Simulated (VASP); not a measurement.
# Ca2Si (Fm-3m) in VASP: single point with LDA

Aim: the single point of Ca2Si with LDA.

All numbers are computed with VASP 6.6.1; they aren't measurements. Logs are shortened: lines on timing, memory, paths and dates and some standing lists are left out, and cuts for length are marked.

## 1. The structure

The structure is cubic, space group Fm-3m (No. 225). Conventional cell: a = 7.170 Å, b = 7.170 Å, c = 7.170 Å, α = 90.00°, β = 90.00°, γ = 90.00°. Ca (site symmetry -43m) is surrounded by 4 Si at 3.10 Å. Si (site symmetry m-3m) has 8 Ca at 3.10 Å as nearest neighbours.

The cell comes from a database or a generator and needn't be the stable form of this composition.

## 2. Single point, LDA

INCAR

```
  PREC = Accurate
  ENCUT = 520
  EDIFF = 1E-7
  ISMEAR = 0
  SIGMA = 0.01
  LREAL = F
  LASPH = T
  NELM = 80
  ALGO = Normal
  ISIF = 2
  LWAVE = F
  LCHARG = F
  GGA = CA
  NBANDS = 19
  LUSENCCL = F
```

KPOINTS

```
regular mesh
0
Gamma
  2 2 2
```

POSCAR

```
Ca2Si
1.0
    0.0000000000      3.5852328200      3.5852328200
    3.5852328200      0.0000000000      3.5852328200
    3.5852328200      3.5852328200      0.0000000000
Ca Si
2 1
Direct
    0.7500000000      0.7500000000      0.7500000000
    0.2500000000      0.2500000000      0.2500000000
    0.0000000000      0.0000000000      0.0000000000
```

Potentials or basis: VASP PAW LDA potentials, release 64 (Ca_sv, Si).

On the command line:

```
$ cat potpaw_LDA.64/Ca_sv/POTCAR potpaw_LDA.64/Si/POTCAR > POTCAR
$ mpirun -np 1 vasp_std > vasp.out
```

OUTCAR:

```text
PREC = Accurate
   ENCUT = 520
   EDIFF = 1E-7
   ISMEAR = 0
   LREAL = F
   LASPH = T
   NELM = 80
   ISIF = 2
   GGA = CA

 ion  position               nearest neighbor table
   1  0.750  0.750  0.750-   3 3.10   3 3.10   3 3.10   3 3.10
   2  0.250  0.250  0.250-   3 3.10   3 3.10   3 3.10   3 3.10
   3  0.000  0.000  0.000-   1 3.10   1 3.10   1 3.10   1 3.10   2 3.10   2 3.10   2 3.10   2 3.10

  LATTYP: Found a face centered cubic cell.
 ALAT       =     7.1704656400

  Lattice vectors:

 A1 = (   0.0000000000,   3.5852328200,   3.5852328200)
 A2 = (   3.5852328200,   0.0000000000,   3.5852328200)
 A3 = (   3.5852328200,   3.5852328200,   0.0000000000)

Analysis of symmetry for initial positions (statically):
=====================================================================
 Subroutine PRICEL returns:
 Original cell was already a primitive cell.

 Routine SETGRP: Setting up the symmetry group for a
 face centered cubic supercell.

 Subroutine GETGRP returns: Found 48 space group operations
 (whereof 48 operations were pure point group operations)
 out of a pool of 48 trial point group operations.

The static configuration has the point symmetry O_h .

Analysis of symmetry for dynamics (positions and initial velocities):
=====================================================================
 Subroutine PRICEL returns:
 Original cell was already a primitive cell.

 Routine SETGRP: Setting up the symmetry group for a
 face centered cubic supercell.

 Subroutine GETGRP returns: Found 48 space group operations
 (whereof 48 operations were pure point group operations)
 out of a pool of 48 trial point group operations.

The dynamic configuration has the point symmetry O_h .

 Subroutine INISYM returns: Found 48 space group operations
 (whereof 48 operations are pure point group operations),
 and found     1 'primitive' translations

----------------------------------------------------------------------------------------

                                     Primitive cell

  volume of cell :      92.1684

  direct lattice vectors                    reciprocal lattice vectors
     0.000000000  3.585232820  3.585232820    -0.139460957  0.139460957  0.139460957
     3.585232820  0.000000000  3.585232820     0.139460957 -0.139460957  0.139460957
     3.585232820  3.585232820  0.000000000     0.139460957  0.139460957 -0.139460957

  length of vectors
     5.070284878  5.070284878  5.070284878     0.241553463  0.241553463  0.241553463

  position of ions in fractional coordinates (direct lattice)
     0.750000000  0.750000000  0.750000000
     0.250000000  0.250000000  0.250000000
     0.000000000  0.000000000  0.000000000

  ion indices of the primitive-cell ions
   primitive index   ion index
                 1           1
                 2           2
                 3           3

----------------------------------------------------------------------------------------

 KPOINTS: regular mesh

Automatic generation of k-mesh.
 Grid dimensions read from file:
 generate k-points for:    2    2    2

 Generating k-lattice:

  Cartesian coordinates                     Fractional coordinates (reciprocal lattice)
    -0.069730478  0.069730478  0.069730478     0.500000000  0.000000000  0.000000000
     0.069730478 -0.069730478  0.069730478     0.000000000  0.500000000  0.000000000
     0.069730478  0.069730478 -0.069730478     0.000000000  0.000000000  0.500000000

  Length of vectors
     0.120776732  0.120776732  0.120776732

  Shift w.r.t. Gamma in fractional coordinates (k-lattice)
     0.000000000  0.000000000  0.000000000

 Subroutine IBZKPT returns following result:
 ===========================================

 Found      3 irreducible k-points:

 Following reciprocal coordinates:
            Coordinates               Weight
  0.000000  0.000000  0.000000      1.000000
  0.500000  0.000000  0.000000      4.000000
  0.500000  0.500000  0.000000      3.000000
   k-points           NKPTS =      3   k-points in BZ     NKDIM =      3   number of bands    NBANDS=     19
   number of dos      NEDOS =    301   number of ions     NIONS =      3
   total plane-waves  NPLWV =  64000
   dimension x,y,z NGX =    40 NGY =   40 NGZ =   40
   dimension x,y,z NGXF=    80 NGYF=   80 NGZF=   80
   ions per type =               2   1
   NGX,Y,Z   is equivalent  to a cutoff of  13.12, 13.12, 13.12 a.u.
   NGXF,Y,Z  is equivalent  to a cutoff of  26.23, 26.23, 26.23 a.u.
 SYSTEM =  unknown system
   PREC   = accura    normal or accurate (medium, high low for compatibility)
   ISTART =      0    job   : 0-new  1-cont  2-samecut
   ICHARG =      2    charge: 1-file 2-atom 10-const
   ISPIN  =      1    spin polarized calculation?
   LNONCOLLINEAR =      F non collinear calculations
   LSORBIT =      F    spin-orbit coupling
   LASPH  =      T    aspherical Exc in radial PAW
   ENCUT  =  520.0 eV  38.22 Ry    6.18 a.u.   9.43  9.43  9.43*2*pi/ulx,y,z
   NELM   =     80;   NELMIN=  2; NELMDL= -5     # of ELM steps
   EDIFF  = 0.1E-06   stopping-criterion for ELM
   LREAL  =      F    real-space projection
   EDIFFG = 0.1E-05   stopping-criterion for IOM
   NSW    =      0    number of steps for IOM
   IBRION =     -1    ionic relax: 0-MD 1-quasi-New 2-CG
   NFREE  =      0    steps in history (QN), initial steepest desc. (CG)
   ISIF   =      2    stress and relaxation
   ISYM   =      2    0-nonsym 1-usesym 2-fastsym
   POTIM  = 0.5000    time-step for ionic-motion
   TEBEG  =    0.0;   TEEND  =   0.0 temperature during run
   PSTRESS=    0.0 pullay stress
   NELECT =      24.0000    total number of electrons
   NUPDOWN=      -1.0000    fix difference up-down
   EMIN   =  10.00;   EMAX   =-10.00  energy-range for DOS
   EFERMI =   0.00;   METHOD = LEGACY
   ISMEAR =     0;   SIGMA  =   0.01  broadening in eV -4-tet -1-fermi 0-gaus
   EFERMI_NEDOS =   21; number of points for ismear=-14 and -15
   IALGO  =     38    algorithm
   IMIX   =      4    mixing-type and parameters
     AMIX     =   0.40;   BMIX     =  1.00
     AMIX_MAG =   1.60;   BMIX_MAG =  1.00
  volume/ion in A,a.u.               =      30.72       207.33
  Fermi-wavevector in a.u.,A,eV,Ry     =   1.045405  1.975529 14.869419  1.092871
  Thomas-Fermi vector in A             =   2.180199
   LORBIT       =      0    0 simple, 1 ext, 2 COOP (PROOUT), +10 PAW based schemes
   GGA     = CA    functional components
   LHFCALC =     F    Hartree Fock is set to
   AEXX    =    0.0000 exact exchange contribution
   IVDW    =     0    specifies the selected vdW correction
   LEPSILON=     F    determine dielectric tensor
   LRPA    =     F    only Hartree local field effects (RPA)
 non-spin polarized calculation
 Gauss-broadening in eV      SIGMA  =   0.01
  energy-cutoff  :      520.00
  volume of cell :       92.17
 maximum number of plane-waves:      2488
 NGX is ok and might be reduce to    40
   NGX = 19   NGY = 19   NGZ = 19

 number of electron      23.9999999 magnetization

 Free energy of the ion-electron system (eV)
  ---------------------------------------------------
  ext. energy  EPLUGINS =         0.00000000
  ---------------------------------------------------
  free energy    TOTEN  =       -11.11593203 eV

  energy without entropy =      -11.11593203  energy(sigma->0) =      -11.11593203

 E-fermi :   2.3781     XC(G=0):  -8.5805

 val. band max:        2.2830441440   @ k =   0.5000   0.5000   0.0000
 cond. band min:       2.6263277009   @ k =   0.5000   0.5000   0.0000
 fundamental gap:      0.3432835569
 Fermi energy:         2.3780852321

 k-point     1 :       0.0000    0.0000    0.0000
  band No.  band energies     occupation
      1     -37.9532      2.00000
      2     -37.9066      2.00000
      3     -19.3270      2.00000
      4     -19.3270      2.00000
      5     -19.3270      2.00000
      6     -19.1831      2.00000
      7     -19.1831      2.00000
      8     -19.1831      2.00000
      9      -4.2184      2.00000
     10       1.8619      2.00000
     11       1.8619      2.00000
     12       1.8619      2.00000
     13       3.8599      0.00000
     14       3.9383      0.00000
     15       3.9383      0.00000
     16       6.9811      0.00000
     17       6.9811      0.00000
     18       6.9811      0.00000
     19       7.7135      0.00000

 k-point     2 :       0.5000    0.0000    0.0000
  band No.  band energies     occupation
      1     -37.9296      2.00000
      2     -37.9296      2.00000
      3     -19.2701      2.00000
      4     -19.2637      2.00000
      5     -19.2587      2.00000
      6     -19.2587      2.00000
      7     -19.2564      2.00000
      8     -19.2564      2.00000
      9      -3.4908      2.00000
     10       0.2919      2.00000
     11       2.2039      2.00000
     12       2.2039      2.00000
     13       4.5065      0.00000
     14       4.5065      0.00000
     15       4.7292      0.00000
     16       5.1183      0.00000
     17       5.8062      0.00000
     18       5.8122      0.00000
     19       5.8811      0.00000

 k-point     3 :       0.5000    0.5000    0.0000
  band No.  band energies     occupation
      1     -37.9372      2.00000
      2     -37.9217      2.00000
      3     -19.3831      2.00000
      4     -19.3529      2.00000
      5     -19.3529      2.00000
      6     -19.1651      2.00000
      7     -19.1651      2.00000
      8     -19.1482      2.00000
      9      -3.2674      2.00000
     10       0.2684      2.00000
     11       2.2830      2.00000
     12       2.2830      2.00000
     13       2.6263      0.00000
     14       3.7467      0.00000
     15       4.6829      0.00000
     16       6.0396      0.00000
     17       6.0396      0.00000
     18       6.1661      0.00000
     19       6.1661      0.00000

------------------------ aborting loop because EDIFF is reached ----------------------------------------

  FORCE on cell =-STRESS in cart. coord.  units (eV):
  Direction    XX          YY          ZZ          XY          YZ          ZX
  --------------------------------------------------------------------------------------
  -------------------------------------------------------------------------------------
  Total       -1.3737783     -1.3737783     -1.3737783      0.0000000      0.0000000     -0.0000000
  in kB      -23.8805952    -23.8805952    -23.8805952      0.0000000      0.0000000     -0.0000000
  external PRESSURE =     -23.8805952 kB  Pullay stress =       0.0000000 kB

 VOLUME and BASIS-vectors are now :
 -----------------------------------------------------------------------------
  energy-cutoff  :      520.00
  volume of cell :       92.17
      direct lattice vectors                 reciprocal lattice vectors
     0.000000000  3.585232820  3.585232820    -0.139460957  0.139460957  0.139460957
     3.585232820  0.000000000  3.585232820     0.139460957 -0.139460957  0.139460957
     3.585232820  3.585232820  0.000000000     0.139460957  0.139460957 -0.139460957

 POSITION                                       TOTAL-FORCE (eV/Angst)
 -----------------------------------------------------------------------------------
      5.37785      5.37785      5.37785         0.000000      0.000000      0.000000
      1.79262      1.79262      1.79262        -0.000000     -0.000000     -0.000000
      0.00000      0.00000      0.00000        -0.000000     -0.000000     -0.000000
 -----------------------------------------------------------------------------------
    total drift:                                0.000000     -0.000000      0.000000

  FREE ENERGIE OF THE ION-ELECTRON SYSTEM (eV)
  ---------------------------------------------------
  free  energy   TOTEN  =       -11.1159320308 eV

  energy  without entropy=      -11.1159320308  energy(sigma->0) =      -11.11593203
```

It took 8.9 s on 1 × NVIDIA H100 80GB with 1 thread of Intel Xeon Platinum 8481C at 2.70GHz (Sapphire Rapids), shared host; peak memory 1.2 GiB.

Results:

- Free energy: -11.1159 eV
- Pressure: -2.4 GPa
- Band gap on the k mesh: 0.34 eV, direct

Caveat: the k mesh is coarse (spacing up to 0.76 Å⁻¹), so the values aren't converged. A k mesh can miss the band edges.
